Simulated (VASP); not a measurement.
# BiAs with PBEsol: from relaxation to properties

Aim: relax BiAs, then compute properties on the relaxed cell. The steps: rough relaxation of the start cell, full relaxation (PBEsol), density, ELF and potential (PBEsol), bands along the symmetry lines (PBEsol), total and projected DOS (PBEsol), band structure (PBEsol + SOC) and band structure (r2SCAN). The cell is invented: it takes the structure of COD entry 1527138, ScAs (space group 225 there), with some of its atoms replaced by other elements, volume scaled by an estimate. It may not be a known or stable phase. The atoms of the start are displaced at random from the sites of a Fm-3m cell.

Program: VASP 6.6.1. Level of theory: PBEsol; plane waves and PAW (Bi_d, As), in the first sound run; inputs show where later runs differ. Results are calculated unless marked as measured.

**1. Set-up**

Before any relaxation, the start is as follows. The structure is trigonal, space group R3m (No. 160). That holds within 0.01 Å; VASP, at its tighter tolerance, finds 1 operation. The conventional cell has a = 4.274 Å, b = 4.274 Å, c = 10.470 Å, α = 90.00°, β = 90.00°, γ = 120.00°. Nearest to Bi lie 6 As at 3.01 to 3.04 Å. Nearest to As lie 6 Bi at 3.01 to 3.04 Å. It derives from ScAs. it takes the structure of COD entry 1527138, ScAs (space group 225 there), with some of its atoms replaced by other elements, volume scaled by an estimate. Farther neighbours are not listed. That group holds within 0.01 Å; judged at 0.001 Å it is Cm (No. 8).

Structure file:

```cif
data_structure
_symmetry_space_group_name_H-M 'R3m:H'
_symmetry_Int_Tables_number 160
_cell_length_a 4.2742
_cell_length_b 4.2742
_cell_length_c 10.4696
_cell_angle_alpha 90.000
_cell_angle_beta 90.000
_cell_angle_gamma 120.000
_cell_volume 165.64
loop_
_atom_site_label
_atom_site_type_symbol
_atom_site_symmetry_multiplicity
_atom_site_Wyckoff_symbol
_atom_site_fract_x
_atom_site_fract_y
_atom_site_fract_z
_atom_site_occupancy
Bi1 Bi 3 a 0.00000 0.00000 0.99671 1
As1 As 3 a 0.00000 0.00000 0.49837 1
```

**2. Rough relaxation of the start cell**

The start is only an estimate, so a cheap relaxation brings it near a minimum before any careful run. PBEsol restores the gradient expansion of exchange and is tuned for the cells of solids.

Contents of INCAR:

```
SYSTEM = BiAs
PREC = Normal
ENCUT = 400
EDIFF = 1E-05
NELM = 60
ISMEAR = 0
SIGMA = 0.05
LREAL = .FALSE.
ALGO = Fast
GGA = PS
NBANDS = 16
LORBIT = 11
LWAVE = .FALSE.
LCHARG = .FALSE.
IBRION = 2
NSW = 40
ISIF = 3
EDIFFG = -0.04
```

Contents of POSCAR:

```
BiAs
1.0
    0.0000000000      3.0223020000      3.0223020000
    3.0223020000      0.0000000000      3.0223020000
    3.0223020000      3.0223020000      0.0000000000
Bi As
1 1
Direct
   -0.0013540000      0.0032930000      0.0026150000
    0.4962500000      0.5008620000      0.5024520000
```

Contents of KPOINTS:

```
Automatic mesh
0
Gamma
5 5 5
0 0 0
```

Potentials, in the order of the species: Bi_d and As (PBE family, release 64).

Run with:

```sh
$ mpirun -np 1 vasp_std
```

The program printed:

```text
[banner, memory and clock lines left out]
running    1 mpi-ranks, on    1 nodes
 distrk:  each k-point on    1 cores,    1 groups
 distr:  one band on    1 cores,    1 groups

 POSCAR found type information on POSCAR BiAs
 POSCAR found :  2 types and       2 ions
|                                                                             |
|               ----> ADVICE to this user running VASP <----                  |
|                                                                             |
|     You enforced a specific xc type in the INCAR file but a different       |
|     [... a line on the potential file left out ...]
|     I HOPE YOU KNOW WHAT YOU ARE DOING!                                     |
|                                                                             |

 LDA part: xc-table for (Slater+PW92), standard interpolation
 POSCAR, INCAR and KPOINTS ok, starting setup
 FFT: planning ... GRIDC
 FFT: planning ... GRID_SOFT
 FFT: planning ... GRID
 WAVECAR not read
 entering main loop
       N       E                     dE             d eps       ncg     rms          rms(c)
DAV:   1     0.132275135341E+03    0.13228E+03   -0.88000E+03  2024   0.108E+03
DAV:   2    -0.123096766845E+01   -0.13351E+03   -0.13129E+03  2280   0.305E+02
DAV:   3    -0.939858019470E+01   -0.81676E+01   -0.81380E+01  2496   0.807E+01
DAV:   4    -0.956746461980E+01   -0.16888E+00   -0.16886E+00  2472   0.133E+01
DAV:   5    -0.957433792108E+01   -0.68733E-02   -0.68732E-02  2784   0.231E+00    0.225E+00
RMM:   6    -0.939087380173E+01    0.18346E+00   -0.23281E-01  2051   0.327E+00    0.111E+00
RMM:   7    -0.938965698758E+01    0.12168E-02   -0.33513E-02  2208   0.127E+00    0.600E-01
RMM:   8    -0.938910442609E+01    0.55256E-03   -0.49508E-03  2169   0.905E-01    0.950E-02
RMM:   9    -0.938909710951E+01    0.73166E-05   -0.28424E-03  2081   0.393E-01    0.520E-02
RMM:  10    -0.938906368829E+01    0.33421E-04   -0.51509E-04  2329   0.232E-01    0.123E-02
RMM:  11    -0.938907442244E+01   -0.10734E-04   -0.10993E-04  2363   0.912E-02    0.251E-03
RMM:  12    -0.938907568829E+01   -0.12658E-05   -0.13028E-05  1431   0.387E-02
   1 F= -.93890757E+01 E0= -.93890757E+01  d E =-.938908E+01
 curvature:   0.00 expect dE= 0.000E+00 dE for cont linesearch  0.000E+00
 trial: gam= 0.00000 g(F)=  0.652E-03 g(S)=  0.981E-01 ort = 0.000E+00 (trialstep = 0.100E+01)
 search vector abs. value=  0.987E-01
 bond charge predicted
       N       E                     dE             d eps       ncg     rms          rms(c)
DAV:   1    -0.108018604083E+02   -0.14128E+01   -0.33989E+01  2640   0.810E+01    0.637E+00
RMM:   2    -0.960364888325E+01    0.11982E+01   -0.20086E+00  2157   0.187E+01    0.254E+00
RMM:   3    -0.938944451763E+01    0.21420E+00   -0.86274E-01  2024   0.111E+01    0.334E-01
RMM:   4    -0.940397451227E+01   -0.14530E-01   -0.13772E-01  2501   0.295E+00    0.304E-01
RMM:   5    -0.940681045069E+01   -0.28359E-02   -0.17191E-02  2300   0.144E+00    0.121E-01
RMM:   6    -0.940783213888E+01   -0.10217E-02   -0.90852E-03  2439   0.101E+00    0.792E-02
RMM:   7    -0.940805949618E+01   -0.22736E-03   -0.31139E-03  2689   0.533E-01    0.300E-02
RMM:   8    -0.940807395673E+01   -0.14461E-04   -0.26508E-04  2725   0.137E-01    0.195E-02
RMM:   9    -0.940806782790E+01    0.61288E-05   -0.28919E-05  1602   0.631E-02
   2 F= -.94080678E+01 E0= -.94080678E+01  d E =-.189921E-01
[... from here on, the cycles between the ionic steps are left out ...]
   3 F= -.94209751E+01 E0= -.94209751E+01  d E =-.318994E-01
   4 F= -.94209599E+01 E0= -.94209599E+01  d E =-.318842E-01
   5 F= -.94217282E+01 E0= -.94217282E+01  d E =-.768302E-03
   6 F= -.94230125E+01 E0= -.94230125E+01  d E =-.205261E-02
   7 F= -.94265376E+01 E0= -.94265376E+01  d E =-.557777E-02
   8 F= -.94366841E+01 E0= -.94366841E+01  d E =-.157243E-01
   9 F= -.94617332E+01 E0= -.94617332E+01  d E =-.407733E-01
  10 F= -.94712517E+01 E0= -.94712517E+01  d E =-.502919E-01
  11 F= -.94781980E+01 E0= -.94781980E+01  d E =-.572381E-01
  12 F= -.94790235E+01 E0= -.94790235E+01  d E =-.580636E-01
  13 F= -.94791727E+01 E0= -.94791727E+01  d E =-.582128E-01
  14 F= -.94835649E+01 E0= -.94835649E+01  d E =-.439224E-02
  15 F= -.94906278E+01 E0= -.94906278E+01  d E =-.114552E-01
  16 F= -.94910531E+01 E0= -.94910531E+01  d E =-.118805E-01
  17 F= -.94922531E+01 E0= -.94922531E+01  d E =-.119995E-02
  18 F= -.94953141E+01 E0= -.94953141E+01  d E =-.426095E-02
  19 F= -.94989833E+01 E0= -.94989833E+01  d E =-.793015E-02
  20 F= -.94954796E+01 E0= -.94954789E+01  d E =-.442648E-02
  21 F= -.94995361E+01 E0= -.94995361E+01  d E =-.848299E-02
  22 F= -.95002292E+01 E0= -.95002292E+01  d E =-.693139E-03
  23 F= -.95002630E+01 E0= -.95002630E+01  d E =-.726898E-03
  24 F= -.95002420E+01 E0= -.95002420E+01  d E =-.705943E-03
  25 F= -.95002699E+01 E0= -.95002699E+01  d E =-.733818E-03
  26 F= -.95007262E+01 E0= -.95007262E+01  d E =-.456313E-03
  27 F= -.95008412E+01 E0= -.95008412E+01  d E =-.571305E-03
 curvature:  -1.40 expect dE=-0.468E-03 dE for cont linesearch -0.677E-06
 trial: gam= 0.17633 g(F)=  0.290E-03 g(S)=  0.434E-04 ort = 0.280E-04 (trialstep = 0.959E+00)
 search vector abs. value=  0.394E-03
 bond charge predicted
       N       E                     dE             d eps       ncg     rms          rms(c)
DAV:   1    -0.950107196657E+01   -0.23334E-03   -0.63953E-02  2536   0.159E+00    0.594E-02
RMM:   2    -0.950110823363E+01   -0.36267E-04   -0.14393E-03  2019   0.391E-01    0.341E-02
RMM:   3    -0.950111029735E+01   -0.20637E-05   -0.60681E-04  2347   0.216E-01    0.761E-03
RMM:   4    -0.950111335811E+01   -0.30608E-05   -0.36196E-05  1760   0.578E-02
  28 F= -.95011134E+01 E0= -.95011134E+01  d E =-.272130E-03
 trial-energy change:   -0.000272  1 .order   -0.000226   -0.000324   -0.000128
 step:   1.1885(harm=  1.5881)  dis= 0.00321  next Energy=    -9.501129 (dE=-0.288E-03)
 reached required accuracy - stopping structural energy minimisation
```

Elapsed: 3.2 min, on 1 MPI rank of Intel Xeon Platinum 8259CL at 2.50GHz (Skylake/Cascade Lake), shared host; peak memory 0.17 GiB.

The logs omit lines about the potential files and the build; timing stands in the text.

From OUTCAR (step 2):

```text
ion  position               nearest neighbor table
   1  0.999  0.003  0.003-   2 3.01   2 3.01   2 3.01   2 3.03   2 3.03   2 3.04
   2  0.496  0.501  0.502-   1 3.01   1 3.01   1 3.01   1 3.03   1 3.03   1 3.04

  LATTYP: Found a face centered cubic cell.
 ALAT       =     6.0446040000

 Subroutine GETGRP returns: Found  1 space group operations
 (whereof  1 operations were pure point group operations)

The static configuration has the point symmetry C_1 .

 Found     63 irreducible k-points:

   k-points           NKPTS =     63   k-points in BZ     NKDIM =     63   number of bands    NBANDS=     16

   dimension x,y,z NGX =    24 NGY =   24 NGZ =   24
   dimension x,y,z NGXF=    48 NGYF=   48 NGZF=   48

   ENCUT  =  400.0 eV  29.40 Ry    5.42 a.u.   6.97  6.97  6.97*2*pi/ulx,y,z

   NELECT =      20.0000    total number of electrons

 k-points in reciprocal lattice and weights: Automatic mesh
   0.00000000  0.00000000  0.00000000       0.008
   0.20000000  0.00000000  0.00000000       0.016
   0.00000000  0.20000000  0.00000000       0.016
   0.00000000  0.00000000  0.20000000       0.016
   0.20000000  0.20000000  0.20000000       0.016
   0.40000000  0.00000000  0.00000000       0.016
   0.00000000  0.40000000  0.00000000       0.016
   0.00000000  0.00000000  0.40000000       0.016
   0.40000000  0.40000000  0.40000000       0.016
[...]
-0.40000000  0.20000000 -0.20000000       0.016
   0.20000000  0.40000000 -0.40000000       0.016

 average (electrostatic) potential at core
       1-104.6480       2 -48.2459

 E-fermi :   6.2572

 k-point     1 :       0.0000    0.0000    0.0000
  band No.  band energies     occupation
    ...
      6      -7.7154      2.00000
      7      -0.2925      2.00000
      8       4.5140      2.00000
      9       4.5369      2.00000
     10       4.5616      2.00000
     11       8.9673      0.00000
     12       9.5609      0.00000
     13       9.6274      0.00000
     14      12.1808      0.00000
     15      12.3487      0.00000
    ...

 k-point     2 :       0.2000    0.0000    0.0000
  band No.  band energies     occupation
    ...
      6      -7.2672      2.00000
      7      -1.5192      2.00000
      8       4.5213      2.00000
      9       4.5552      2.00000
     10       4.9366      2.00000
     11       8.0036      0.00000
     12       8.5036      0.00000
     13       8.6357      0.00000
     14      11.6333      0.00000
     15      12.5523      0.00000
    ...

 k-point     3 :       0.0000    0.2000    0.0000
  band No.  band energies     occupation
    ...
      6      -7.2673      2.00000
      7      -1.5192      2.00000
      8       4.5214      2.00000
      9       4.5556      2.00000
     10       4.9364      2.00000
     11       8.0037      0.00000
     12       8.5034      0.00000
     13       8.6360      0.00000
     14      11.6335      0.00000
     15      12.5526      0.00000
    ...

  Total        0.0002026     -0.0000716     -0.0481514      0.0091725     -0.0075697     -0.0079086
  in kB        0.0059609     -0.0021071     -1.4165279      0.2698377     -0.2226863     -0.2326573
  external PRESSURE =      -0.4708914 kB  Pullay stress =       0.0000000 kB

  energy-cutoff  :      400.00
  volume of cell :       54.46
      direct lattice vectors                 reciprocal lattice vectors
     0.077281500  3.045116338  3.075298034    -0.170958722  0.165977177  0.165119649
     3.045297874  0.077167514  3.075419477     0.165967081 -0.170955419  0.165106910
     3.029838810  3.029774264  0.091473012     0.167597281  0.167594133 -0.170161005

 POSITION                                       TOTAL-FORCE (eV/Angst)
 -----------------------------------------------------------------------------------
      0.10372      0.08982      0.12331         0.003474      0.003747     -0.023175
      3.00010      2.98634      2.99533        -0.003474     -0.003747      0.023175
 -----------------------------------------------------------------------------------
    total drift:                               -0.006498     -0.006226      0.024742

  FREE ENERGIE OF THE ION-ELECTRON SYSTEM (eV)
  ---------------------------------------------------
  free  energy   TOTEN  =        -9.5011133581 eV

  energy  without entropy=       -9.5011133581  energy(sigma->0) =       -9.50111336

 reached required accuracy - stopping structural energy minimisation

 total charge
# of ion       s       p       d       tot
------------------------------------------
    1        1.552   1.252   9.943  12.747
    2        1.286   1.406   0.027   2.719
--------------------------------------------------
tot          2.838   2.658   9.970  15.466

[... 3 further parts left out ...]
```

The gap is read on the k-mesh alone, so it is an upper bound where the band edges lie off the mesh. This relaxation is a rough one on cheap settings, only to bring the start near its minimum. The PAW data sets were made with PBE, which is usual practice but a small mismatch for other functionals.

Relaxation path (22 of 28):

```
step  energy less that of the first step (eV)  largest force (eV/Å)  pressure (GPa)  volume (Å³)
   1                                   0.0000                0.0822           -3.38        55.21
   2                                  -0.0190                0.0778            2.55        50.69
   4                                  -0.0319                0.0846            0.05        52.31
   5                                  -0.0327                0.1018            0.11        52.31
   6                                  -0.0339                0.1322            0.13        52.31
   7                                  -0.0375                0.2013            0.17        52.31
   9                                  -0.0727                0.2934            0.81        52.29
  10                                  -0.0822                0.3346            2.60        52.27
  11                                  -0.0891                0.1305            1.58        52.28
  13                                  -0.0901                0.1050            1.83        52.27
  14                                  -0.0945                0.0927            1.42        52.58
  15                                  -0.1016                0.1364            0.23        53.50
  16                                  -0.1020                0.1624           -0.21        53.81
  18                                  -0.1062                0.1241           -0.08        53.89
  19                                  -0.1099                0.0744            0.15        54.00
  20                                  -0.1064                0.0902            0.70        54.21
  22                                  -0.1112                0.0492           -0.05        54.37
  23                                  -0.1112                0.0444           -0.05        54.43
  24                                  -0.1112                0.0542           -0.14        54.55
  25                                  -0.1112                0.0638           -0.19        54.47
  27                                  -0.1118                0.0548           -0.01        54.47
  28                                  -0.1120                0.0237           -0.05        54.46
```

```
     cell as run  before  after  change
           a (Å)   4.274  4.329  +1.3 %
           b (Å)   4.274  4.329  +1.3 %
           c (Å)   4.274  4.286  +0.3 %
           α (°)   60.00  58.32  -2.8 %
           β (°)   60.00  58.32  -2.8 %
           γ (°)   60.00  58.00  -3.3 %
volume (Å³/atom)   27.61  27.23  -1.4 %
```

The atoms that moved most (Å, as changes of fractional coordinates times the final cell):

```
atom      dx      dy      dz  length
 Bi1   0.086   0.086   0.117   0.169
 As2  -0.086  -0.086  -0.117   0.169
```

Final coordinates:

```
Bi As
1.0
     0.07728    3.04512    3.07530
     3.04530    0.07717    3.07542
     3.02984    3.02977    0.09147
Bi As
1 1
Cartesian
  0.1037 0.0898 0.1233
  3.0001 2.9863 2.9953
```

A gap read on the k-mesh alone can miss the band edges.

Numbers from this step:

```yaml
electrons: 20
bands: 16
irreducible_k_points: 63
symmetry_operations: 1
free_energy_toten: -9.501 eV
fermi_energy: 6.257 eV
pressure: -0.04709 GPa
metallic: no
valence_top_at_k: 0.2, 0.2, 0.4
conduction_bottom_at_k: 0, 0, 0.4
least_direct_gap_at_k: 0.2, 0.2, 0.4
scf_cycles_over_all_ionic_steps: 167
gap_on_the_k_mesh: 0.4155 eV
least_direct_gap_on_the_k_mesh: 0.6830 eV
```

It ends with a largest force of 0.024 eV/Å and a pressure of -0.05 GPa.

(Continued in part 2 of 5.)

[Lines on the potential files, build, host, timing and source positions are cut from VASP's logs without a mark.]

[Logs are printed without paths, hosts, clocks, repeated set-up lines and the standing remarks that a program may print on its own settings, such as how far it seeks lower states.]

[Hosts, paths, dates, database ids (printed as entryN), source tags and the programs' standing remarks are cut or masked in the printed files.]

[A measured line is paired with the nearest computed mode of its activity, which favours agreement.]

[In band tables of VASP the shares of atoms and orbitals are scaled to a sum of 1 inside the atoms' spheres.]
